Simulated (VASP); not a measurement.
## TiTe2: electronic free energy of the static lattice less the lowest against volume, fitted and tested on a withheld row

System: TiTe2, 1 Ti and 2 Te in the cell, space group P-3m1. From the study “TiTe2 with PBE: from relaxation to properties”.

Method: PBE, no spin polarisation; plane waves and PAW (Ti_sv, Te) (VASP 6.6.1). Settings shared by all rows: PAW datasets (Ti_sv, Te), PAW release PBE 64, 7×7×4 k-mesh, ENCUT 400 eV, ISMEAR 0, SIGMA 0.05 eV. Spin-orbit coupling is left out, and with elements this heavy it would split and shift bands near the Fermi level. The k-sampling is coarse for a metal, so the Fermi level, pressures and the shape of the cell carry errors. Magnetism was not tested. Modes at Γ alone can't show that the crystal is stable at other wave vectors. The bonds form layers, and without a dispersion term the spacing between them, and what depends on it, is unreliable. No search among competing phases was made, and a listed structure need not be the one stable at ambient conditions. All values are for a static lattice at zero temperature.

Each row is one run; the cell is scaled evenly and the fractional positions agree within 0.0002.

The table, with one value held back:

| volume (Å³/atom) | electronic free energy of the static lattice less the lowest (meV/atom) |
| --- | --- |
| 25.93 | 22.96 |
| 26.481 | 10.29 |
| 27.033 | 2.80 |
| 27.585 | 0.00 |
| 28.137 | 1.42 |
| 28.688 | ? |
| 29.24 | 15.34 |

Q: What electronic free energy of the static lattice less the lowest should the row at volume = 28.688 Å³/atom hold? Fit a suitable law to the other rows.

**Law.** Energy against volume follows the Birch–Murnaghan form, which is a polynomial in the Eulerian strain: third order, a cubic in t = (V/27.585)^(−2/3) − 1. In symbols, E = c0 + c1 t + c2 t² + c3 t³, with electronic free energy of the static lattice less the lowest in meV/atom.

**Fit.** Least squares on 6 rows gives c0 = -0.0037466, c1 = 46.1568, c2 = 11815.8 and c3 = 890.098.

| volume (Å³/atom) | t | computed | fit | computed − fit |
| --- | --- | --- | --- | --- |
| 25.93 | 0.04211 | 22.96 | 22.959 | 0.001 |
| 26.481 | 0.027604 | 10.29 | 10.292 | -0.002 |
| 27.033 | 0.013567 | 2.80 | 2.800 | 0.000 |
| 27.585 | 0 | 0.00 | -0.004 | 0.004 |
| 28.137 | -0.013122 | 1.42 | 1.423 | -0.003 |
| 29.24 | -0.038099 | 15.34 | 15.339 | 0.001 |

The slope vanishes at t = -0.001954, so the minimum lies at V = 27.585 × (1 + t)^(−3/2) = 27.67 Å³/atom. There B = V d²E/dV² = (4/9)(1 + t)² (d²E/dt²) / V = 60.6 GPa.

Shape and fractional positions are held, so this modulus can lie above that of a cell free to relax.

**Prediction.** At volume = 28.688 Å³/atom, t = -0.025799, so the law predicts 6.655 meV/atom. The computed value is 6.68 meV/atom, 0.025 above the prediction. The row lies between fitted rows, so this is an interpolation. The miss is 11 times the rms residual of the fit, 0.002.

Wall times in the study that this comes from, which may hold more runs than are used here (VASP, SCF, PBE, TiTe2, 3 atoms, k-mesh 7×7×4, cutoff 400 eV): 7 runs, 7 to 11 s each, on 2 MPI ranks of Intel Xeon 6975P-C (Granite Rapids), shared host.

[Hosts, paths, dates, database ids (printed as entryN), source tags and the programs' standing remarks are cut or masked in the printed files.]

[A measured line is paired with the nearest computed mode of its activity, which favours agreement.]

[In band tables of VASP the shares of atoms and orbitals are scaled to a sum of 1 inside the atoms' spheres.]
